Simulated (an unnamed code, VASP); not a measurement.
# MgO (Periclase) in two plane-wave programs

Wanted: the spread between two codes on one cell, functional and k mesh. The cell is taken from a series of runs on this material, whose earlier steps may have relaxed, scaled, displaced or heated it; both programs get it as it stands.

Program: the unnamed code. Level of theory: plane waves, with VASP 6.6.1 beside it; LDA. Results are calculated unless marked as measured.

## Step 1: The starting structure

It takes space group Fm-3m (No. 225, cubic). The conventional cell has a = 4.161 Å, b = 4.161 Å, c = 4.161 Å, α = 90.00°, β = 90.00°, γ = 90.00°. Nearest to Mg lie 6 O at 2.08 Å. O has 6 Mg at 2.08 Å nearest. Farther neighbours and most contacts between anions are not listed.

Structure file:

```cif
data_structure
_symmetry_space_group_name_H-M 'P 1'
_symmetry_Int_Tables_number 1
_cell_length_a 2.9426
_cell_length_b 2.9426
_cell_length_c 2.9426
_cell_angle_alpha 60.000
_cell_angle_beta 60.000
_cell_angle_gamma 60.000
_cell_volume 18.02
loop_
_atom_site_label
_atom_site_type_symbol
_atom_site_fract_x
_atom_site_fract_y
_atom_site_fract_z
_atom_site_occupancy
Mg1 Mg 0.00000 0.00000 0.00000 1
O2 O 0.50000 0.50000 0.50000 1
```

## Step 2: VASP: zone-centre phonons, LDA

Second derivatives magnify differences that forces hide, and they need a tight electronic threshold.

Lines of VASP's logs that name or quote its potential files are left out.

Contents of INCAR:

```
SYSTEM = MgO
PREC = Accurate
ENCUT = 600
EDIFF = 1E-08
NELM = 120
ISMEAR = 0
SIGMA = 0.01
LREAL = .FALSE.
ALGO = Normal
GGA = PW92
NBANDS = 10
LORBIT = 11
LWAVE = .FALSE.
LCHARG = .FALSE.
ISIF = 2
IBRION = 8
LEPSILON = .TRUE.
LASPH = .TRUE.
GGA_COMPAT = .FALSE.
EFERMI = MIDGAP
KPAR = 2
```

Contents of POSCAR:

```
MgO
1.0
   -2.0807494190      0.0000000000      2.0807494190
    0.0000000000      2.0807494190      2.0807494190
   -2.0807494190      2.0807494190      0.0000000000
Mg O
1 1
Direct
    0.0000000000      0.0000000000      0.0000000000
    0.5000000000      0.5000000000      0.5000000000
```

Contents of KPOINTS:

```
Automatic mesh
0
Gamma
8 8 8
0 0 0
```

Potentials, in the order of the species: Mg and O (LDA family, release 64).

Run with:

```sh
mpirun -np 2 vasp_std
```

Log:

```text
[banner, memory and clock lines left out]
running    2 mpi-ranks, on    1 nodes
 distrk:  each k-point on    1 cores,    2 groups
 distr:  one band on    1 cores,    1 groups

 POSCAR found type information on POSCAR MgO
 POSCAR found :  2 types and       2 ions
|                                                                             |
|               ----> ADVICE to this user running VASP <----                  |
|                                                                             |
|     You enforced a specific xc type in the INCAR file but a different       |
|     [... a line on the potential file left out ...]
|     I HOPE YOU KNOW WHAT YOU ARE DOING!                                     |
|                                                                             |

 LDA part: xc-table for (Slater(with rela. corr.)+PW92), standard interpolation
 POSCAR, INCAR and KPOINTS ok, starting setup
 FFT: planning ... GRIDC
 FFT: planning ... GRID_SOFT
 FFT: planning ... GRID
 WAVECAR not read
 entering main loop
       N       E                     dE             d eps       ncg     rms          rms(c)
DAV:   1     0.182156196045E+02    0.18216E+02   -0.50415E+03   636   0.804E+02
DAV:   2    -0.142906026909E+02   -0.32506E+02   -0.31344E+02   646   0.155E+02
DAV:   3    -0.150430964973E+02   -0.75249E+00   -0.75186E+00   702   0.219E+01
DAV:   4    -0.150446956003E+02   -0.15991E-02   -0.15991E-02   650   0.113E+00
DAV:   5    -0.150446997304E+02   -0.41301E-05   -0.41300E-05   638   0.571E-02    0.711E+00
DAV:   6    -0.135170224051E+02    0.15277E+01   -0.88859E+00   586   0.178E+01    0.222E+00
DAV:   7    -0.134779972145E+02    0.39025E-01   -0.53709E-02   630   0.230E+00    0.128E+00
DAV:   8    -0.134542105933E+02    0.23787E-01   -0.27583E-02   586   0.187E+00    0.192E-01
DAV:   9    -0.134540187887E+02    0.19180E-03   -0.19646E-04   658   0.117E-01    0.130E-01
DAV:  10    -0.134538956260E+02    0.12316E-03   -0.28827E-04   618   0.161E-01    0.871E-03
DAV:  11    -0.134538946594E+02    0.96658E-06   -0.41319E-06   630   0.118E-02    0.323E-03
DAV:  12    -0.134538946456E+02    0.13851E-07   -0.21653E-07   644   0.329E-03    0.663E-04
DAV:  13    -0.134538946426E+02    0.29816E-08   -0.50961E-09   364   0.825E-04
   1 F= -.13453895E+02 E0= -.13453895E+02  d E =0.000000E+00
 Linear response reoptimize wavefunctions to high precision
DAV:   1    -0.134538946434E+02   -0.82815E-09   -0.16249E-10   374   0.136E-04
DAV:   2    -0.134538946434E+02    0.30354E-10   -0.12177E-11   324   0.339E-05
 Linear response G [H, r] |phi>, progress :
  Direction:   1
       N       E                     dE             d eps       ncg     rms
RMM:   1    -0.305484778033E+02   -0.30548E+02    0.16692E+01  1257   0.495E+01
RMM:   2    -0.300751267416E+02    0.47335E+00   -0.68746E-01   927   0.688E+00
RMM:   3    -0.300772543619E+02   -0.21276E-02   -0.28996E-03   963   0.368E-01
RMM:   4    -0.300773033727E+02   -0.49011E-04   -0.41151E-05  1023   0.291E-02
RMM:   5    -0.300773040726E+02   -0.69990E-06   -0.64291E-07  1036   0.312E-03
RMM:   6    -0.300773040871E+02   -0.14505E-07   -0.45208E-07   932   0.982E-04
RMM:   7    -0.300773041188E+02   -0.31663E-07   -0.75663E-07   779   0.805E-04
RMM:   8    -0.300773041188E+02   -0.17668E-10   -0.75103E-07   779   0.792E-04
RMM:   9    -0.300773041188E+02   -0.16307E-11   -0.71743E-07   726   0.792E-04
RMM:  10    -0.300773041188E+02    0.92122E-11   -0.52777E-07   668   0.792E-04
 Linear response G [H, r] |phi>, progress :
  Direction:   2
       N       E                     dE             d eps       ncg     rms
RMM:   1    -0.325735923492E+02   -0.32574E+02    0.89788E+00  1270   0.500E+01
RMM:   2    -0.303983956347E+02    0.21752E+01   -0.61116E-01   920   0.647E+00
RMM:   3    -0.304003289433E+02   -0.19333E-02   -0.34802E-03   984   0.374E-01
RMM:   4    -0.304003797565E+02   -0.50813E-04   -0.38759E-05  1030   0.284E-02
RMM:   5    -0.304003803414E+02   -0.58486E-06   -0.98326E-07  1052   0.272E-03
RMM:   6    -0.304003803528E+02   -0.11460E-07   -0.81800E-07   940   0.743E-04
RMM:   7    -0.304003803217E+02    0.31170E-07   -0.57202E-07   791   0.576E-04
RMM:   8    -0.304003803217E+02   -0.14015E-10   -0.92080E-07   783   0.565E-04
RMM:   9    -0.304003803217E+02    0.54534E-11   -0.24690E-06   754   0.564E-04
RMM:  10    -0.304003803217E+02    0.31324E-10   -0.90781E-06   705   0.564E-04
 Linear response G [H, r] |phi>, progress :
  Direction:   3
       N       E                     dE             d eps       ncg     rms
RMM:   1    -0.275871518190E+02   -0.27587E+02    0.55384E+01  1190   0.488E+01
RMM:   2    -0.255758707940E+02    0.20113E+01   -0.47886E-01   911   0.565E+00
RMM:   3    -0.255775681125E+02   -0.16973E-02   -0.28175E-03   951   0.327E-01
RMM:   4    -0.255776038908E+02   -0.35778E-04   -0.43881E-05   991   0.277E-02
RMM:   5    -0.255776042208E+02   -0.32998E-06   -0.88103E-07   985   0.283E-03
RMM:   6    -0.255776042232E+02   -0.23628E-08   -0.58383E-07   846   0.880E-04
RMM:   7    -0.255776042232E+02   -0.46867E-10   -0.57590E-07   725   0.715E-04
RMM:   8    -0.255776042232E+02    0.16342E-11   -0.57496E-07   678   0.703E-04
RMM:   9    -0.255776042232E+02    0.24691E-11   -0.57034E-07   653   0.702E-04
RMM:  10    -0.255776042238E+02   -0.62182E-09   -0.55256E-07   579   0.702E-04
[...]
RMM:   4    -0.126770043552E+00   -0.85016E-08   -0.82462E-09   930   0.672E-04
 change of polarisation eV/A/(eV/A) component  2 :    -0.082     0.254     0.024
 dielectric tensor                  component  2 :    -0.820     3.546     0.240
 Linear response to external field (no local field effect), progress :
  Direction:   3
       N       E                     dE             d eps       ncg     rms          rms(c)
RMM:   1    -0.776322649443E-01   -0.77632E-01   -0.19141E-01  1212   0.135E+00
RMM:   2    -0.778854036073E-01   -0.25314E-03   -0.55958E-04   914   0.158E-01
RMM:   3    -0.778869654728E-01   -0.15619E-05   -0.13222E-06   927   0.770E-03
RMM:   4    -0.778869708488E-01   -0.53760E-08   -0.64635E-09   882   0.518E-04
 change of polarisation eV/A/(eV/A) component  3 :     0.035     0.024     0.156
 dielectric tensor                  component  3 :     0.355     0.240     2.564
 Linear response to external field, progress :
  Direction:   1
       N       E                     dE             d eps       ncg     rms          rms(c)
RMM:   1    -0.110403264233E+00   -0.11040E+00   -0.31912E-01  2505   0.162E+00
RMM:   2    -0.110495780756E+00   -0.92517E-04   -0.82759E-04  1841   0.198E-01    0.522E-01
RMM:   3    -0.107802467904E+00    0.26933E-02   -0.11833E-03  1823   0.262E-01    0.306E-01
RMM:   4    -0.111727228771E+00   -0.39248E-02   -0.20273E-03  1824   0.356E-01    0.253E-02
RMM:   5    -0.112071563419E+00   -0.34433E-03   -0.18333E-05  1923   0.390E-02    0.490E-03
RMM:   6    -0.112128201831E+00   -0.56638E-04   -0.10086E-07  1970   0.281E-03    0.198E-03
RMM:   7    -0.112136226210E+00   -0.80244E-05   -0.38324E-08  1899   0.156E-03    0.152E-04
RMM:   8    -0.112137257373E+00   -0.10312E-05   -0.12724E-09  1911   0.269E-04    0.458E-05
RMM:   9    -0.112137200027E+00    0.57346E-07   -0.27491E-10  1337   0.544E-05    0.587E-06
 change of polarisation eV/A/(eV/A) component  1 :     0.210    -0.043     0.010
 dielectric tensor                  component  1 :     3.105    -0.432     0.105
 Linear response to external field, progress :
  Direction:   2
       N       E                     dE             d eps       ncg     rms          rms(c)
RMM:   1    -0.110539459084E+00   -0.11054E+00   -0.32048E-01  2503   0.161E+00
RMM:   2    -0.110495733877E+00    0.43725E-04   -0.81535E-04  1838   0.194E-01    0.522E-01
RMM:   3    -0.107802431819E+00    0.26933E-02   -0.11826E-03  1820   0.262E-01    0.306E-01
RMM:   4    -0.111727159020E+00   -0.39247E-02   -0.20256E-03  1822   0.356E-01    0.253E-02
RMM:   5    -0.112071451796E+00   -0.34429E-03   -0.18339E-05  1918   0.390E-02    0.491E-03
RMM:   6    -0.112128106640E+00   -0.56655E-04   -0.10025E-07  1973   0.281E-03    0.198E-03
RMM:   7    -0.112136202949E+00   -0.80963E-05   -0.38462E-08  1896   0.156E-03    0.150E-04
RMM:   8    -0.112137212370E+00   -0.10094E-05   -0.11933E-09  1913   0.264E-04    0.447E-05
RMM:   9    -0.112137170463E+00    0.41907E-07   -0.21163E-10  1263   0.528E-05    0.600E-06
 change of polarisation eV/A/(eV/A) component  2 :    -0.053     0.210     0.016
 dielectric tensor                  component  2 :    -0.528     3.105     0.162
 Linear response to external field, progress :
  Direction:   3
       N       E                     dE             d eps       ncg     rms          rms(c)
RMM:   1    -0.110405951404E+00   -0.11041E+00   -0.31915E-01  2502   0.162E+00
RMM:   2    -0.110495753725E+00   -0.89802E-04   -0.82747E-04  1838   0.198E-01    0.522E-01
RMM:   3    -0.107802443855E+00    0.26933E-02   -0.11834E-03  1820   0.262E-01    0.306E-01
RMM:   4    -0.111727167748E+00   -0.39247E-02   -0.20272E-03  1824   0.356E-01    0.253E-02
RMM:   5    -0.112071560801E+00   -0.34439E-03   -0.18338E-05  1919   0.390E-02    0.490E-03
RMM:   6    -0.112128183311E+00   -0.56623E-04   -0.10095E-07  1971   0.282E-03    0.198E-03
RMM:   7    -0.112136207168E+00   -0.80239E-05   -0.38348E-08  1896   0.156E-03    0.153E-04
RMM:   8    -0.112137241100E+00   -0.10339E-05   -0.12685E-09  1921   0.269E-04    0.459E-05
RMM:   9    -0.112137182060E+00    0.59040E-07   -0.31381E-10  1321   0.538E-05    0.582E-06
 change of polarisation eV/A/(eV/A) component  3 :    -0.024     0.005     0.210
 dielectric tensor                  component  3 :    -0.241     0.046     3.105
 Linear response DOF=           2
 Linear response progress:
  Degree of freedom:   1/  2
       N       E                     dE             d eps       ncg     rms          rms(c)
RMM:   1    -0.218222554328E-02   -0.21822E-02    0.70885E-05  2429   0.520E-01
RMM:   2    -0.213638914424E-02    0.45836E-04   -0.13787E-04  1802   0.816E-02    0.359E-02
RMM:   3    -0.210888898250E-02    0.27500E-04   -0.16267E-05  1865   0.283E-02    0.185E-02
RMM:   4    -0.210773164203E-02    0.11573E-05   -0.13856E-05  1873   0.256E-02    0.331E-03
RMM:   5    -0.210799046058E-02   -0.25882E-06   -0.14118E-07  1871   0.291E-03    0.306E-04
RMM:   6    -0.210799403410E-02   -0.35735E-08   -0.64408E-10  1884   0.203E-04    0.132E-04
 first order change of Fermi-energy  -0.84900E-05
 force on displaced ion       1 direction 1 :  -6.030   0.000   0.000
 Born effective charge ion    1 direction 1 :   1.953   0.000   0.000
 Linear response progress:
  Degree of freedom:   2/  2
       N       E                     dE             d eps       ncg     rms          rms(c)
RMM:   1    -0.348881459932E+00   -0.34888E+00    0.38593E-01  2105   0.426E+00
RMM:   2    -0.349459816297E+00   -0.57836E-03   -0.16129E-03  1856   0.330E-01    0.134E-01
RMM:   3    -0.350843056932E+00   -0.13832E-02   -0.37551E-04  1775   0.141E-01    0.710E-02
RMM:   4    -0.352951461633E+00   -0.21084E-02   -0.37553E-04  1682   0.144E-01    0.174E-02
RMM:   5    -0.352966114379E+00   -0.14653E-04   -0.46892E-06  1944   0.204E-02    0.136E-03
RMM:   6    -0.352966159894E+00   -0.45515E-07   -0.43650E-08  1977   0.177E-03    0.783E-04
RMM:   7    -0.352961609420E+00    0.45505E-05   -0.11160E-08  1969   0.406E-04    0.546E-05
RMM:   8    -0.352961520421E+00    0.88998E-07   -0.10005E-08  2045   0.134E-04    0.163E-05
RMM:   9    -0.352961572710E+00   -0.52289E-07   -0.10054E-08  2053   0.972E-05    0.286E-06
RMM:  10    -0.352961564221E+00    0.84889E-08   -0.10105E-08  1678   0.885E-05    0.491E-07
 first order change of Fermi-energy  -0.10351E-02
 force on displaced ion       2 direction 1 :  -6.035   0.000   0.000
 Born effective charge ion    2 direction 1 :  -1.954   0.000   0.000
 Born effective charges drift removed
 Linear response finished
```

Parts of OUTCAR (step 2):

```text
ion  position               nearest neighbor table
   1  0.000  0.000  0.000-   2 2.08   2 2.08   2 2.08   2 2.08   2 2.08   2 2.08
   2  0.500  0.500  0.500-   1 2.08   1 2.08   1 2.08   1 2.08   1 2.08   1 2.08

  LATTYP: Found a face centered cubic cell.
 ALAT       =     4.1614988380

 Subroutine GETGRP returns: Found 48 space group operations
 (whereof 48 operations were pure point group operations)

The static configuration has the point symmetry O_h .

 Found     29 irreducible k-points:

   k-points           NKPTS =     29   k-points in BZ     NKDIM =     29   number of bands    NBANDS=     10

   dimension x,y,z NGX =    24 NGY =   24 NGZ =   24
   dimension x,y,z NGXF=    48 NGYF=   48 NGZF=   48

   ENCUT  =  600.0 eV  44.10 Ry    6.64 a.u.   5.88  5.88  5.88*2*pi/ulx,y,z

   NELECT =       8.0000    total number of electrons

 k-points in reciprocal lattice and weights: Automatic mesh
   0.00000000  0.00000000  0.00000000       0.002
   0.12500000  0.00000000  0.00000000       0.016
   0.25000000  0.00000000  0.00000000       0.016
   0.37500000  0.00000000  0.00000000       0.016
   0.50000000  0.00000000  0.00000000       0.008
   0.12500000  0.12500000  0.00000000       0.012
   0.25000000  0.12500000  0.00000000       0.047
   0.37500000  0.12500000  0.00000000       0.047
   0.50000000  0.12500000  0.00000000       0.047
[...]
-0.37500000  0.50000000  0.12500000       0.023
  -0.25000000  0.50000000  0.25000000       0.012

 average (electrostatic) potential at core
       1 -34.7433       2 -70.4872

  Total       -0.2696917     -0.2696917     -0.2696917      0.0000000      0.0000000      0.0000000
  in kB      -23.9821908    -23.9821908    -23.9821908      0.0000000      0.0000000      0.0000000
  external PRESSURE =     -23.9821908 kB  Pullay stress =       0.0000000 kB

  energy-cutoff  :      600.00
  volume of cell :       18.02
      direct lattice vectors                 reciprocal lattice vectors
    -2.080749419  0.000000000  2.080749419    -0.240298037 -0.240298037  0.240298037
     0.000000000  2.080749419  2.080749419     0.240298037  0.240298037  0.240298037
    -2.080749419  2.080749419  0.000000000    -0.240298037  0.240298037 -0.240298037

 POSITION                                       TOTAL-FORCE (eV/Angst)
 -----------------------------------------------------------------------------------
      0.00000      0.00000      0.00000         0.000000     -0.000000     -0.000000
     -2.08075      2.08075      2.08075        -0.000000      0.000000      0.000000
 -----------------------------------------------------------------------------------
    total drift:                                0.000000     -0.000000      0.000000

 MACROSCOPIC STATIC DIELECTRIC TENSOR (including local field effects in DFT)
 ------------------------------------------------------
           3.105007     0.000000    -0.000000
          -0.000000     3.105007     0.000000
           0.000000    -0.000000     3.105007
 ------------------------------------------------------

 PIEZOELECTRIC TENSOR (including local field effects)  for field in x, y, z        (C/m^2)
          XX          YY          ZZ          XY          YZ          ZX
  --------------------------------------------------------------------------------
  x     0.00000     0.00000     0.00000     0.00000     0.00000     0.00000
  y     0.00000     0.00000     0.00000     0.00000     0.00000     0.00000
  z     0.00000     0.00000     0.00000     0.00000     0.00000     0.00000

 BORN EFFECTIVE CHARGES (including local field effects) (in |e|, cummulative output)
 ---------------------------------------------------------------------------------
 ion    1
    1     1.95383     0.00000     0.00000
    2     0.00000     1.95383     0.00000
    3     0.00000     0.00000     1.95383
 ion    2
    1    -1.95383     0.00000     0.00000
    2     0.00000    -1.95383     0.00000
    3     0.00000     0.00000    -1.95383

 Eigenvectors and eigenvalues of the dynamical matrix
 ----------------------------------------------------

   1 f  =   12.361961 THz    77.672489 2PiTHz  412.350620 cm-1    51.124938 meV
             X         Y         Z           dx          dy          dz
      0.000000  0.000000  0.000000     0.000000    0.000000   -0.629880
     -2.080749  2.080749  2.080749     0.000000    0.000000    0.776692

   2 f  =   12.361961 THz    77.672489 2PiTHz  412.350620 cm-1    51.124938 meV
             X         Y         Z           dx          dy          dz
      0.000000  0.000000  0.000000    -0.629880    0.000000    0.000000
     -2.080749  2.080749  2.080749     0.776692   -0.000000    0.000000

   3 f  =   12.361961 THz    77.672489 2PiTHz  412.350620 cm-1    51.124938 meV
             X         Y         Z           dx          dy          dz
      0.000000  0.000000  0.000000     0.000000    0.629880   -0.000000
     -2.080749  2.080749  2.080749    -0.000000   -0.776692   -0.000000

   4 f/i=    0.002826 THz     0.017754 2PiTHz    0.094255 cm-1     0.011686 meV
             X         Y         Z           dx          dy          dz
      0.000000  0.000000  0.000000    -0.003278    0.693062    0.350577
     -2.080749  2.080749  2.080749    -0.002658    0.562059    0.284311

   5 f/i=    0.002826 THz     0.017754 2PiTHz    0.094255 cm-1     0.011686 meV
             X         Y         Z           dx          dy          dz
      0.000000  0.000000  0.000000     0.006821   -0.350541    0.693055
     -2.080749  2.080749  2.080749     0.005532   -0.284281    0.562052

   6 f/i=    0.002826 THz     0.017754 2PiTHz    0.094255 cm-1     0.011686 meV
             X         Y         Z           dx          dy          dz
      0.000000  0.000000  0.000000     0.776655    0.006004   -0.004608
     -2.080749  2.080749  2.080749     0.629851    0.004869   -0.003737

 MACROSCOPIC STATIC DIELECTRIC TENSOR IONIC CONTRIBUTION
 ------------------------------------------------------
           6.355706     0.000000     0.000000
           0.000000     6.355706     0.000000
           0.000000     0.000000     6.355706
 ------------------------------------------------------

 ELASTIC MODULI CONTR FROM IONIC RELAXATION (kBar)
 Direction    XX          YY          ZZ          XY          YZ          ZX
 --------------------------------------------------------------------------------
 XX           0.0000      0.0000      0.0000      0.0000      0.0000      0.0000
 YY           0.0000      0.0000      0.0000      0.0000      0.0000      0.0000
 ZZ           0.0000      0.0000      0.0000      0.0000      0.0000      0.0000
 XY           0.0000      0.0000      0.0000      0.0000      0.0000      0.0000
 YZ           0.0000      0.0000      0.0000      0.0000      0.0000      0.0000
 ZX           0.0000      0.0000      0.0000      0.0000      0.0000      0.0000
 --------------------------------------------------------------------------------

 PIEZOELECTRIC TENSOR IONIC CONTR  for field in x, y, z        (C/m^2)
          XX          YY          ZZ          XY          YZ          ZX
  --------------------------------------------------------------------------------
  x     0.00000     0.00000     0.00000     0.00000     0.00000     0.00000
  y     0.00000     0.00000     0.00000     0.00000     0.00000     0.00000
  z     0.00000     0.00000     0.00000     0.00000     0.00000     0.00000
```

[end of part 1 of 2]

[Lines on the potential files, build, host, timing and source positions are cut from VASP's logs without a mark.]

[Logs are printed without paths, hosts, clocks, repeated set-up lines and the standing remarks that a program may print on its own settings, such as how far it seeks lower states.]

[Hosts, paths, dates, database ids (printed as entryN), source tags and the programs' standing remarks are cut or masked in the printed files.]

[VASP runs that did not converge can be left out without a line of their own.]
